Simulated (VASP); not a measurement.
# Yb2CdPd2 (P4/mbm) in VASP: a series of runs

Runs on Yb2CdPd2. Level: PBE. Tasks: single point.

Everything below comes from runs of VASP 6.6.1. Logs are shortened: lines on timing, memory, paths and dates and some standing lists are left out, and cuts for length are marked.

### Step 1. The structure

Symmetry: P4/mbm, No. 127, tetragonal system. Conventional cell: a = 7.609 Å, b = 7.609 Å, c = 3.881 Å, α = 90.00°, β = 90.00°, γ = 90.00°. Around Cd (site symmetry 4/m) lie 4 Pd at 2.98 Å. Pd (site symmetry m2m) has 1 Pd at 2.84 Å and 6 Yb at 2.90 to 3.01 Å and 2 Cd at 2.98 Å as nearest neighbours. Yb (site symmetry m2m) is surrounded by 6 Pd at 2.90 to 3.01 Å.

The cell comes from a database or a generator and needn't be the stable form of this composition.

### Step 2. Single point, PBE

File INCAR:

```
PREC = Accurate
ENCUT = 520
EDIFF = 1E-6
ISMEAR = 0
SIGMA = 0.05
LREAL = False
LASPH = True
NELM = 80
ALGO = Normal
ISIF = 2
LWAVE = False
LCHARG = False
GGA = PE
NBANDS = 91
```

File KPOINTS:

```
Automatic mesh
0
Gamma
  4 4 8
```

File POSCAR:

```
Yb2CdPd2
1.0
    7.6094162931      0.0000000000      0.0000000000
    0.0000000000      7.6094162931      0.0000000000
    0.0000000000      0.0000000000      3.8807536342
Cd Pd Yb
2 4 4
Direct
    0.0000000000      0.0000000000      0.0000000000
    0.5000000000      0.5000000000      0.0000000000
    0.3680996852      0.1319003148      0.0000000000
    0.8680996852      0.3680996852      0.0000000000
    0.1319003148      0.6319003148      0.0000000000
    0.6319003148      0.8680996852      0.0000000000
    0.3319928260      0.8319928260      0.5000000000
    0.8319928260      0.6680071740      0.5000000000
    0.1680071740      0.3319928260      0.5000000000
    0.6680071740      0.1680071740      0.5000000000
```

Potentials or basis: VASP PAW PBE potentials, release 64 (Cd, Pd, Yb).

Started as:

```
$ cat potpaw_PBE.64/Cd/POTCAR potpaw_PBE.64/Pd/POTCAR potpaw_PBE.64/Yb/POTCAR > POTCAR
$ mpirun -np 1 vasp_std > vasp.out
```

OUTCAR:

```text
PREC = Accurate
   ENCUT = 520
   EDIFF = 1E-6
   ISMEAR = 0
   LREAL = False
   LASPH = True
   NELM = 80
   ISIF = 2
   GGA = PE

 ion  position               nearest neighbor table
   1  0.000  0.000  0.000-   3 2.98   4 2.98   5 2.98   6 2.98   7 3.43   8 3.43   9 3.43  10 3.43
                             7 3.43   8 3.43   9 3.43  10 3.43
   2  0.500  0.500  0.000-   3 2.98   4 2.98   5 2.98   6 2.98   7 3.43   8 3.43   9 3.43  10 3.43
                             7 3.43   8 3.43   9 3.43  10 3.43
   3  0.368  0.132  0.000-   6 2.84   9 2.90   9 2.90   2 2.98   1 2.98  10 3.01   7 3.01   7 3.01
                            10 3.01
   4  0.868  0.368  0.000-   5 2.84  10 2.90  10 2.90   2 2.98   1 2.98   8 3.01   8 3.01   9 3.01
                             9 3.01
   5  0.132  0.632  0.000-   4 2.84   7 2.90   7 2.90   2 2.98   1 2.98   9 3.01   8 3.01   8 3.01
                             9 3.01
   6  0.632  0.868  0.000-   3 2.84   8 2.90   8 2.90   2 2.98   1 2.98  10 3.01   7 3.01   7 3.01
                            10 3.01
   7  0.332  0.832  0.500-   5 2.90   5 2.90   6 3.01   3 3.01   3 3.01   6 3.01   2 3.43   2 3.43
                             1 3.43   1 3.43  10 3.62
   8  0.832  0.668  0.500-   6 2.90   6 2.90   4 3.01   4 3.01   5 3.01   5 3.01   2 3.43   2 3.43
                             1 3.43   1 3.43   9 3.62
   9  0.168  0.332  0.500-   3 2.90   3 2.90   5 3.01   4 3.01   4 3.01   5 3.01   2 3.43   2 3.43
                             1 3.43   1 3.43   8 3.62
  10  0.668  0.168  0.500-   4 2.90   4 2.90   6 3.01   3 3.01   3 3.01   6 3.01   2 3.43   2 3.43
                             1 3.43   1 3.43   7 3.62

  LATTYP: Found a simple tetragonal cell.
 ALAT       =     7.6094162931
 C/A-ratio  =     0.5099936033

  Lattice vectors:

 A1 = (   7.6094162931,   0.0000000000,   0.0000000000)
 A2 = (   0.0000000000,   7.6094162931,   0.0000000000)
 A3 = (   0.0000000000,   0.0000000000,   3.8807536342)

Analysis of symmetry for initial positions (statically):
=====================================================================
 Subroutine PRICEL returns:
 Original cell was already a primitive cell.

 Routine SETGRP: Setting up the symmetry group for a
 simple tetragonal supercell.

 Subroutine GETGRP returns: Found 16 space group operations
 (whereof  8 operations were pure point group operations)
 out of a pool of 16 trial point group operations.

The static configuration has the point symmetry C_4h.
 The point group associated with its full space group is D_4h.

Analysis of symmetry for dynamics (positions and initial velocities):
=====================================================================
 Subroutine PRICEL returns:
 Original cell was already a primitive cell.

 Routine SETGRP: Setting up the symmetry group for a
 simple tetragonal supercell.

 Subroutine GETGRP returns: Found 16 space group operations
 (whereof  8 operations were pure point group operations)
 out of a pool of 16 trial point group operations.

The dynamic configuration has the point symmetry C_4h.
 The point group associated with its full space group is D_4h.

 Subroutine INISYM returns: Found 16 space group operations
 (whereof  8 operations are pure point group operations),
 and found     1 'primitive' translations

----------------------------------------------------------------------------------------

                                     Primitive cell

  volume of cell :     224.7081

  direct lattice vectors                    reciprocal lattice vectors
     7.609416293  0.000000000  0.000000000     0.131416125  0.000000000  0.000000000
     0.000000000  7.609416293  0.000000000     0.000000000  0.131416125  0.000000000
     0.000000000  0.000000000  3.880753634     0.000000000  0.000000000  0.257681908

  length of vectors
     7.609416293  7.609416293  3.880753634     0.131416125  0.131416125  0.257681908

  position of ions in fractional coordinates (direct lattice)
     0.000000000  0.000000000  0.000000000
     0.500000000  0.500000000  0.000000000
     0.368099685  0.131900315  0.000000000
     0.868099685  0.368099685  0.000000000
     0.131900315  0.631900315  0.000000000
     0.631900315  0.868099685  0.000000000
     0.331992826  0.831992826  0.500000000
     0.831992826  0.668007174  0.500000000
     0.168007174  0.331992826  0.500000000
     0.668007174  0.168007174  0.500000000

  ion indices of the primitive-cell ions
   primitive index   ion index
                 1           1
                 2           2
                 3           3
                 4           4
                 5           5
                 6           6
                 7           7
                 8           8
                 9           9
                10          10

----------------------------------------------------------------------------------------

 KPOINTS: Automatic mesh

Automatic generation of k-mesh.
 Grid dimensions read from file:
 generate k-points for:    4    4    8

 Generating k-lattice:

  Cartesian coordinates                     Fractional coordinates (reciprocal lattice)
     0.032854031  0.000000000  0.000000000     0.250000000  0.000000000  0.000000000
     0.000000000  0.032854031  0.000000000     0.000000000  0.250000000  0.000000000
     0.000000000  0.000000000  0.032210238     0.000000000  0.000000000  0.125000000

  Length of vectors
     0.032854031  0.032854031  0.032210238

  Shift w.r.t. Gamma in fractional coordinates (k-lattice)
     0.000000000  0.000000000  0.000000000

 Subroutine IBZKPT returns following result:
 ===========================================

 Found     30 irreducible k-points:

 Following reciprocal coordinates:
            Coordinates               Weight
  0.000000  0.000000  0.000000      1.000000
  0.250000  0.000000  0.000000      4.000000
  0.500000  0.000000  0.000000      2.000000
  0.250000  0.250000  0.000000      4.000000
  0.500000  0.250000  0.000000      4.000000
  0.500000  0.500000  0.000000      1.000000
[... 16 lines left out ...]
  0.500000  0.250000  0.375000      8.000000
  0.500000  0.500000  0.375000      2.000000
 [... further k-points ...]
   k-points           NKPTS =     30   k-points in BZ     NKDIM =     30   number of bands    NBANDS=     91
   number of dos      NEDOS =    301   number of ions     NIONS =     10
   total plane-waves  NPLWV = 108000
   dimension x,y,z NGX =    60 NGY =   60 NGZ =   30
   dimension x,y,z NGXF=   120 NGYF=  120 NGZF=   60
   ions per type =               2   4   4
   NGX,Y,Z   is equivalent  to a cutoff of  13.11, 13.11, 12.85 a.u.
   NGXF,Y,Z  is equivalent  to a cutoff of  26.22, 26.22, 25.70 a.u.
 SYSTEM =  unknown system
   PREC   = accura    normal or accurate (medium, high low for compatibility)
   ISTART =      0    job   : 0-new  1-cont  2-samecut
   ICHARG =      2    charge: 1-file 2-atom 10-const
   ISPIN  =      1    spin polarized calculation?
   LNONCOLLINEAR =      F non collinear calculations
   LSORBIT =      F    spin-orbit coupling
   LASPH  =      T    aspherical Exc in radial PAW
   ENCUT  =  520.0 eV  38.22 Ry    6.18 a.u.  14.15 14.15  7.22*2*pi/ulx,y,z
   NELM   =     80;   NELMIN=  2; NELMDL= -5     # of ELM steps
   EDIFF  = 0.1E-05   stopping-criterion for ELM
   LREAL  =      F    real-space projection
   EDIFFG = 0.1E-04   stopping-criterion for IOM
   NSW    =      0    number of steps for IOM
   IBRION =     -1    ionic relax: 0-MD 1-quasi-New 2-CG
   NFREE  =      0    steps in history (QN), initial steepest desc. (CG)
   ISIF   =      2    stress and relaxation
   ISYM   =      2    0-nonsym 1-usesym 2-fastsym
   POTIM  = 0.5000    time-step for ionic-motion
   TEBEG  =    0.0;   TEEND  =   0.0 temperature during run
   PSTRESS=    0.0 pullay stress
   NELECT =     160.0000    total number of electrons
   NUPDOWN=      -1.0000    fix difference up-down
   EMIN   =  10.00;   EMAX   =-10.00  energy-range for DOS
   EFERMI =   0.00;   METHOD = LEGACY
   ISMEAR =     0;   SIGMA  =   0.05  broadening in eV -4-tet -1-fermi 0-gaus
   EFERMI_NEDOS =   21; number of points for ismear=-14 and -15
   IALGO  =     38    algorithm
   IMIX   =      4    mixing-type and parameters
     AMIX     =   0.40;   BMIX     =  1.00
     AMIX_MAG =   1.60;   BMIX_MAG =  1.00
  volume/ion in A,a.u.               =      22.47       151.64
  Fermi-wavevector in a.u.,A,eV,Ry     =   1.461869  2.762533 29.076495  2.137062
  Thomas-Fermi vector in A             =   2.578150
   LORBIT       =      0    0 simple, 1 ext, 2 COOP (PROOUT), +10 PAW based schemes
   GGA     = PE    functional components
   LHFCALC =     F    Hartree Fock is set to
   AEXX    =    0.0000 exact exchange contribution
   IVDW    =     0    specifies the selected vdW correction
   LEPSILON=     F    determine dielectric tensor
   LRPA    =     F    only Hartree local field effects (RPA)
 non-spin polarized calculation
 Gauss-broadening in eV      SIGMA  =   0.05
  energy-cutoff  :      520.00
  volume of cell :      224.71
 maximum number of plane-waves:      6076
 NGX is ok and might be reduce to    60
   NGX = 29   NGY = 29   NGZ = 15

 number of electron     159.9999979 magnetization

 Free energy of the ion-electron system (eV)
  ---------------------------------------------------
  ext. energy  EPLUGINS =         0.00000000
  ---------------------------------------------------
  free energy    TOTEN  =       -43.53541760 eV

  energy without entropy =      -43.51629600  energy(sigma->0) =      -43.52585680

 E-fermi :   4.0453     XC(G=0): -11.1042

 val. band max:        4.0436623760   @ k =   0.2500   0.2500   0.3750
 cond. band min:       4.0465972626   @ k =   0.0000   0.0000   0.1250
 fundamental gap:      0.0029348866
 Fermi energy:         4.0453405747

 k-point     1 :       0.0000    0.0000    0.0000
  band No.  band energies     occupation
      1     -47.2721      2.00000
      2     -47.2681      2.00000
      3     -47.2661      2.00000
      4     -47.2661      2.00000
      5     -19.6980      2.00000
      6     -19.6490      2.00000
[... 83 lines left out ...]
     90       7.9740      0.00000
     91       7.9741      0.00000

 k-point     2 :       0.2500    0.0000    0.0000
  band No.  band energies     occupation
      1     -47.2716      2.00000
      2     -47.2688      2.00000
      3     -47.2660      2.00000
      4     -47.2659      2.00000
      5     -19.6942      2.00000
      6     -19.6576      2.00000
[... 2057 lines left out ...]
     90       7.0137      0.00000
     91       7.8698      0.00000

 k-point    24 :       0.5000    0.5000    0.3750
  band No.  band energies     occupation
      1     -47.2676      2.00000
      2     -47.2676      2.00000
      3     -47.2638      2.00000
      4     -47.2638      2.00000
      5     -19.6414      2.00000
      6     -19.6414      2.00000
[... 83 lines left out ...]
     90       6.8959      0.00000
     91       7.7172      0.00000

 [... further k-points ...]

------------------------ aborting loop because EDIFF is reached ----------------------------------------

  FORCE on cell =-STRESS in cart. coord.  units (eV):
  Direction    XX          YY          ZZ          XY          YZ          ZX
  --------------------------------------------------------------------------------------
  -------------------------------------------------------------------------------------
  Total       -0.3558363     -0.3558363     -0.5292109      0.0000000      0.0000000      0.0000000
  in kB       -2.5371259     -2.5371259     -3.7732939      0.0000000      0.0000000      0.0000000
  external PRESSURE =      -2.9491819 kB  Pullay stress =       0.0000000 kB

 VOLUME and BASIS-vectors are now :
 -----------------------------------------------------------------------------
  energy-cutoff  :      520.00
  volume of cell :      224.71
      direct lattice vectors                 reciprocal lattice vectors
     7.609416293  0.000000000  0.000000000     0.131416125  0.000000000  0.000000000
     0.000000000  7.609416293  0.000000000     0.000000000  0.131416125  0.000000000
     0.000000000  0.000000000  3.880753634     0.000000000  0.000000000  0.257681908

 POSITION                                       TOTAL-FORCE (eV/Angst)
 -----------------------------------------------------------------------------------
      0.00000      0.00000      0.00000        -0.000000     -0.000000      0.000000
      3.80471      3.80471      0.00000        -0.000000     -0.000000      0.000000
      2.80102      1.00368      0.00000         0.012904     -0.012904     -0.000000
      6.60573      2.80102      0.00000         0.012904      0.012904      0.000000
      1.00368      4.80839      0.00000        -0.012904     -0.012904     -0.000000
      4.80839      6.60573      0.00000        -0.012904      0.012904      0.000000
      2.52627      6.33098      1.94038         0.008331      0.008331     -0.000000
      6.33098      5.08314      1.94038         0.008331     -0.008331      0.000000
      1.27844      2.52627      1.94038        -0.008331      0.008331     -0.000000
      5.08314      1.27844      1.94038        -0.008331     -0.008331      0.000000
 -----------------------------------------------------------------------------------
    total drift:                                0.000000      0.000000      0.000000

  FREE ENERGIE OF THE ION-ELECTRON SYSTEM (eV)
  ---------------------------------------------------
  free  energy   TOTEN  =       -43.5354175966 eV

  energy  without entropy=      -43.5162959986  energy(sigma->0) =      -43.52585680
```

Wall time 48 min (1 thread of Intel Xeon 6975P-C (Granite Rapids), shared host); peak memory 0.66 GiB.

What came out:

```yaml
Free_energy: -43.5354 eV
Pressure: -0.3 GPa
Largest_force: 0.018 eV/Å
Band_gap_on_the_k_mesh: none (metal or under the smearing width)
```

Forces in eV/Å, atoms in the order of the input:
```
Cd   0.000  0.000  0.000
Cd   0.000  0.000  0.000
Pd   0.013 -0.013  0.000
Pd   0.013  0.013  0.000
Pd  -0.013 -0.013  0.000
Pd  -0.013  0.013  0.000
Yb   0.008  0.008  0.000
Yb   0.008 -0.008  0.000
Yb  -0.008  0.008  0.000
Yb  -0.008 -0.008  0.000
```

Stress tensor (GPa, compression positive):
```
-0.25  0.00  0.00
 0.00 -0.25  0.00
 0.00  0.00 -0.38
```

Caveat: without U or exact exchange the f levels are misplaced, which can shift volumes.

[end of part 1 of 2]
